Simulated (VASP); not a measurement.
# SrCa (P-6m2) in VASP: single point with PBEsol

Aim: the single point of SrCa with PBEsol.

All numbers are computed with VASP 6.6.1; they aren't measurements. Logs are shortened: lines on timing, memory, paths and dates and some standing lists are left out, and cuts for length are marked.

### Step 1. The crystal as given

It takes space group P-6m2 (No. 187, hexagonal). The conventional cell has a = 4.128 Å, b = 4.128 Å, c = 6.789 Å, α = 90.00°, β = 90.00°, γ = 120.00°. Sr (site symmetry -6m2) has 6 Sr at 4.13 Å and 6 Ca at 4.15 Å as nearest neighbours. Ca (site symmetry -6m2) has 6 Ca at 4.13 Å and 6 Sr at 4.15 Å as nearest neighbours.

The cell comes from a database or a generator and needn't be the stable form of this composition.

### Step 2. Single point, PBEsol

INCAR

```
ALGO     = Normal         # electronic algorithm
EDIFF    = 1E-6           # SCF threshold, eV
ENCUT    = 520            # plane-wave cutoff, eV
GGA      = PS             # functional
ISIF     = 2              # what is computed and relaxed
ISMEAR   = 0              # smearing method
LASPH    = T              # aspherical terms in the spheres
LCHARG   = F              # write CHGCAR
LREAL    = F              # projectors in reciprocal space
LWAVE    = F              # write WAVECAR
NBANDS   = 17             # bands
NELM     = 100            # most SCF steps
PREC     = Accurate       # precision mode
SIGMA    = 0.1            # smearing width, eV
```

KPOINTS

```
k-points
0
Gamma
  6 6 4
```

POSCAR

```
SrCa
1.0
    4.1283377441      0.0000000000      0.0000000000
   -2.0641688721      3.5752453618      0.0000000000
    0.0000000000      0.0000000000      6.7887450800
Sr Ca
1 1
Direct
    0.6666666700      0.3333333300      0.5000000000
    0.0000000000      0.0000000000      0.0000000000
```

Potentials or basis: VASP PAW PBE potentials, release 64 (Sr_sv, Ca_sv).

Started as:

```sh
> cat potpaw_PBE.64/Sr_sv/POTCAR potpaw_PBE.64/Ca_sv/POTCAR > POTCAR
> mpirun -np 1 vasp_std > vasp.out
```

OUTCAR:

```text
EDIFF = 1E-6
   ENCUT = 520
   GGA = PS
   ISIF = 2
   ISMEAR = 0
   LASPH = T
   LREAL = F
   NELM = 100
   PREC = Accurate

 ion  position               nearest neighbor table
   1  0.667  0.333  0.500-   2 4.15   2 4.15   2 4.15   2 4.15   2 4.15   2 4.15
   2  0.000  0.000  0.000-   1 4.15   1 4.15   1 4.15   1 4.15   1 4.15   1 4.15

  LATTYP: Found a hexagonal cell.
 ALAT       =     4.1283377441
 C/A-ratio  =     1.6444257958

  Lattice vectors:

 A1 = (   4.1283377441,   0.0000000000,   0.0000000000)
 A2 = (  -2.0641688721,   3.5752453618,   0.0000000000)
 A3 = (   0.0000000000,   0.0000000000,   6.7887450800)

Analysis of symmetry for initial positions (statically):
=====================================================================
 Subroutine PRICEL returns:
 Original cell was already a primitive cell.

 Routine SETGRP: Setting up the symmetry group for a
 hexagonal supercell.

 Subroutine GETGRP returns: Found 12 space group operations
 (whereof 12 operations were pure point group operations)
 out of a pool of 24 trial point group operations.

The static configuration has the point symmetry D_3h.

Analysis of symmetry for dynamics (positions and initial velocities):
=====================================================================
 Subroutine PRICEL returns:
 Original cell was already a primitive cell.

 Routine SETGRP: Setting up the symmetry group for a
 hexagonal supercell.

 Subroutine GETGRP returns: Found 12 space group operations
 (whereof 12 operations were pure point group operations)
 out of a pool of 24 trial point group operations.

The dynamic configuration has the point symmetry D_3h.

 Subroutine INISYM returns: Found 12 space group operations
 (whereof 12 operations are pure point group operations),
 and found     1 'primitive' translations

----------------------------------------------------------------------------------------

                                     Primitive cell

  volume of cell :     100.2007

  direct lattice vectors                    reciprocal lattice vectors
     4.128337744  0.000000000  0.000000000     0.242228243  0.139850542  0.000000000
    -2.064168872  3.575245362  0.000000000     0.000000000  0.279701083  0.000000000
     0.000000000  0.000000000  6.788745080     0.000000000  0.000000000  0.147302629

  length of vectors
     4.128337744  4.128337744  6.788745080     0.279701083  0.279701083  0.147302629

  position of ions in fractional coordinates (direct lattice)
     0.666666670  0.333333330  0.500000000
     0.000000000  0.000000000  0.000000000

  ion indices of the primitive-cell ions
   primitive index   ion index
                 1           1
                 2           2

----------------------------------------------------------------------------------------

 KPOINTS: k-points

Automatic generation of k-mesh.
 Grid dimensions read from file:
 generate k-points for:    6    6    4

 Generating k-lattice:

  Cartesian coordinates                     Fractional coordinates (reciprocal lattice)
     0.040371374  0.023308424  0.000000000     0.166666667  0.000000000  0.000000000
     0.000000000  0.046616847  0.000000000     0.000000000  0.166666667  0.000000000
     0.000000000  0.000000000  0.036825657     0.000000000  0.000000000  0.250000000

  Length of vectors
     0.046616847  0.046616847  0.036825657

  Shift w.r.t. Gamma in fractional coordinates (k-lattice)
     0.000000000  0.000000000  0.000000000

 Subroutine IBZKPT returns following result:
 ===========================================

 Found     21 irreducible k-points:

 Following reciprocal coordinates:
            Coordinates               Weight
  0.000000  0.000000  0.000000      1.000000
  0.166667  0.000000  0.000000      6.000000
  0.333333  0.000000  0.000000      6.000000
  0.500000  0.000000  0.000000      3.000000
  0.166667  0.166667  0.000000      6.000000
  0.333333  0.166667  0.000000     12.000000
[... 13 lines left out ...]
  0.333333  0.166667  0.500000     12.000000
  0.333333  0.333333  0.500000      2.000000
   k-points           NKPTS =     21   k-points in BZ     NKDIM =     21   number of bands    NBANDS=     17
   number of dos      NEDOS =    301   number of ions     NIONS =      2
   total plane-waves  NPLWV =  51200
   dimension x,y,z NGX =    32 NGY =   32 NGZ =   50
   dimension x,y,z NGXF=    64 NGYF=   64 NGZF=  100
   ions per type =               1   1
   NGX,Y,Z   is equivalent  to a cutoff of  12.89, 12.89, 12.24 a.u.
   NGXF,Y,Z  is equivalent  to a cutoff of  25.77, 25.77, 24.49 a.u.
 SYSTEM =  unknown system
   PREC   = accura    normal or accurate (medium, high low for compatibility)
   ISTART =      0    job   : 0-new  1-cont  2-samecut
   ICHARG =      2    charge: 1-file 2-atom 10-const
   ISPIN  =      1    spin polarized calculation?
   LNONCOLLINEAR =      F non collinear calculations
   LSORBIT =      F    spin-orbit coupling
   LASPH  =      T    aspherical Exc in radial PAW
   ENCUT  =  520.0 eV  38.22 Ry    6.18 a.u.   7.68  7.68 12.62*2*pi/ulx,y,z
   NELM   =    100;   NELMIN=  2; NELMDL= -5     # of ELM steps
   EDIFF  = 0.1E-05   stopping-criterion for ELM
[... 8 lines left out ...]
   TEBEG  =    0.0;   TEEND  =   0.0 temperature during run
   PSTRESS=    0.0 pullay stress
   NELECT =      20.0000    total number of electrons
   NUPDOWN=      -1.0000    fix difference up-down
   EMIN   =  10.00;   EMAX   =-10.00  energy-range for DOS
   EFERMI =   0.00;   METHOD = LEGACY
   ISMEAR =     0;   SIGMA  =   0.10  broadening in eV -4-tet -1-fermi 0-gaus
   EFERMI_NEDOS =   21; number of points for ismear=-14 and -15
   IALGO  =     38    algorithm
   IMIX   =      4    mixing-type and parameters
     AMIX     =   0.40;   BMIX     =  1.00
     AMIX_MAG =   1.60;   BMIX_MAG =  1.00
  volume/ion in A,a.u.               =      50.10       338.09
  Fermi-wavevector in a.u.,A,eV,Ry     =   0.956742  1.807979 12.454153  0.915354
  Thomas-Fermi vector in A             =   2.085697
   LORBIT       =      0    0 simple, 1 ext, 2 COOP (PROOUT), +10 PAW based schemes
   GGA     = PS    functional components
   LHFCALC =     F    Hartree Fock is set to
   AEXX    =    0.0000 exact exchange contribution
   IVDW    =     0    specifies the selected vdW correction
   LEPSILON=     F    determine dielectric tensor
   LRPA    =     F    only Hartree local field effects (RPA)
 non-spin polarized calculation
 Gauss-broadening in eV      SIGMA  =   0.10
  energy-cutoff  :      520.00
  volume of cell :      100.20
 maximum number of plane-waves:      2743
 NGX is ok and might be reduce to    32
   NGX = 15   NGY = 15   NGZ = 25

 number of electron      19.9999999 magnetization

 Free energy of the ion-electron system (eV)
  ---------------------------------------------------
  ext. energy  EPLUGINS =         0.00000000
  ---------------------------------------------------
  free energy    TOTEN  =        -3.88236483 eV

  energy without entropy =       -3.86348143  energy(sigma->0) =       -3.87292313

 E-fermi :   1.5607     XC(G=0):  -7.5068

 val. band max:        1.5557644030   @ k =   0.1667   0.1667   0.0000
 cond. band min:       1.5721985804   @ k =   0.3333   0.1667   0.0000
 fundamental gap:      0.0164341774
 Fermi energy:         1.5606789633

 k-point     1 :       0.0000    0.0000    0.0000
  band No.  band energies     occupation
      1     -40.6475      2.00000
      2     -34.8133      2.00000
      3     -21.7004      2.00000
      4     -21.6648      2.00000
      5     -21.6648      2.00000
      6     -16.8134      2.00000
[... 9 lines left out ...]
     16       4.2458      0.00000
     17       4.3751      0.00000

 k-point     2 :       0.1667    0.0000    0.0000
  band No.  band energies     occupation
      1     -40.6465      2.00000
      2     -34.8096      2.00000
      3     -21.6983      2.00000
      4     -21.6792      2.00000
      5     -21.6683      2.00000
      6     -16.8059      2.00000
[... 9 lines left out ...]
     16       4.1557      0.00000
     17       4.1641      0.00000

 k-point     3 :       0.3333    0.0000    0.0000
  band No.  band energies     occupation
      1     -40.6444      2.00000
      2     -34.8021      2.00000
      3     -21.7080      2.00000
      4     -21.6943      2.00000
      5     -21.6754      2.00000
      6     -16.8844      2.00000
[... 9 lines left out ...]
     16       4.6350      0.00000
     17       4.7314      0.00000

 k-point     4 :       0.5000    0.0000    0.0000
  band No.  band energies     occupation
      1     -40.6434      2.00000
      2     -34.7984      2.00000
      3     -21.7223      2.00000
      4     -21.6923      2.00000
      5     -21.6790      2.00000
      6     -16.9364      2.00000
[... 9 lines left out ...]
     16       5.1420      0.00000
     17       5.3319      0.00000

 k-point     5 :       0.1667    0.1667    0.0000
  band No.  band energies     occupation
      1     -40.6449      2.00000
      2     -34.8040      2.00000
      3     -21.6981      2.00000
      4     -21.6953      2.00000
      5     -21.6764      2.00000
      6     -16.8479      2.00000
[... 9 lines left out ...]
     16       4.3599      0.00000
     17       4.5190      0.00000

 k-point     6 :       0.3333    0.1667    0.0000
  band No.  band energies     occupation
      1     -40.6434      2.00000
      2     -34.7984      2.00000
      3     -21.7150      2.00000
      4     -21.6923      2.00000
      5     -21.6864      2.00000
      6     -16.9095      2.00000
[... 9 lines left out ...]
     16       4.8849      0.00000
     17       5.1076      0.00000
[... 221 lines left out ...]
 k-point    18 :       0.5000    0.0000    0.5000
  band No.  band energies     occupation
      1     -40.6434      2.00000
      2     -34.7984      2.00000
      3     -21.7224      2.00000
      4     -21.6924      2.00000
      5     -21.6790      2.00000
      6     -16.9359      2.00000
[... 9 lines left out ...]
     16       4.7150      0.00000
     17       5.1682      0.00000

 k-point    19 :       0.1667    0.1667    0.5000
  band No.  band energies     occupation
      1     -40.6449      2.00000
      2     -34.8040      2.00000
      3     -21.6982      2.00000
      4     -21.6952      2.00000
      5     -21.6764      2.00000
      6     -16.8476      2.00000
[... 9 lines left out ...]
     16       4.1723      0.00000
     17       5.1241      0.00000

 k-point    20 :       0.3333    0.1667    0.5000
  band No.  band energies     occupation
      1     -40.6434      2.00000
      2     -34.7984      2.00000
      3     -21.7151      2.00000
      4     -21.6924      2.00000
      5     -21.6864      2.00000
      6     -16.9090      2.00000
[... 9 lines left out ...]
     16       4.3109      0.00000
     17       5.2760      0.00000

 k-point    21 :       0.3333    0.3333    0.5000
  band No.  band energies     occupation
      1     -40.6428      2.00000
      2     -34.7965      2.00000
      3     -21.7056      2.00000
      4     -21.7049      2.00000
      5     -21.6915      2.00000
      6     -16.8727      2.00000
[... 9 lines left out ...]
     16       4.3132      0.00000
     17       4.9191      0.00000

------------------------ aborting loop because EDIFF is reached ----------------------------------------

  FORCE on cell =-STRESS in cart. coord.  units (eV):
  Direction    XX          YY          ZZ          XY          YZ          ZX
  --------------------------------------------------------------------------------------
  -------------------------------------------------------------------------------------
  Total       -0.5996368     -0.5996368     -0.6236812      0.0000000     -0.0000000      0.0000000
  in kB       -9.5880057     -9.5880057     -9.9724683      0.0000000     -0.0000000      0.0000000
  external PRESSURE =      -9.7161599 kB  Pullay stress =       0.0000000 kB

 VOLUME and BASIS-vectors are now :
 -----------------------------------------------------------------------------
  energy-cutoff  :      520.00
  volume of cell :      100.20
      direct lattice vectors                 reciprocal lattice vectors
     4.128337744  0.000000000  0.000000000     0.242228243  0.139850542  0.000000000
    -2.064168872  3.575245362  0.000000000     0.000000000  0.279701083  0.000000000
     0.000000000  0.000000000  6.788745080     0.000000000  0.000000000  0.147302629

 POSITION                                       TOTAL-FORCE (eV/Angst)
 -----------------------------------------------------------------------------------
      2.06417      1.19175      3.39437         0.000000      0.000000      0.000000
      0.00000      0.00000      0.00000         0.000000     -0.000000      0.000000
 -----------------------------------------------------------------------------------
    total drift:                               -0.000016      0.000009      0.000000

  FREE ENERGIE OF THE ION-ELECTRON SYSTEM (eV)
  ---------------------------------------------------
  free  energy   TOTEN  =        -3.8823648346 eV

  energy  without entropy=       -3.8634814297  energy(sigma->0) =       -3.87292313
```

Run time: 11 s. Hardware: 1 thread of Intel Xeon 6975P-C (Granite Rapids), shared host; peak memory 0.22 GiB.

Results:

```
Free energy            : -3.8824 eV
Pressure               : -1.0 GPa
Band gap on the k mesh : none (metal or under the smearing width)
```

Caveat: the PAW data sets were made with another functional, which shifts forces and pressure a little.
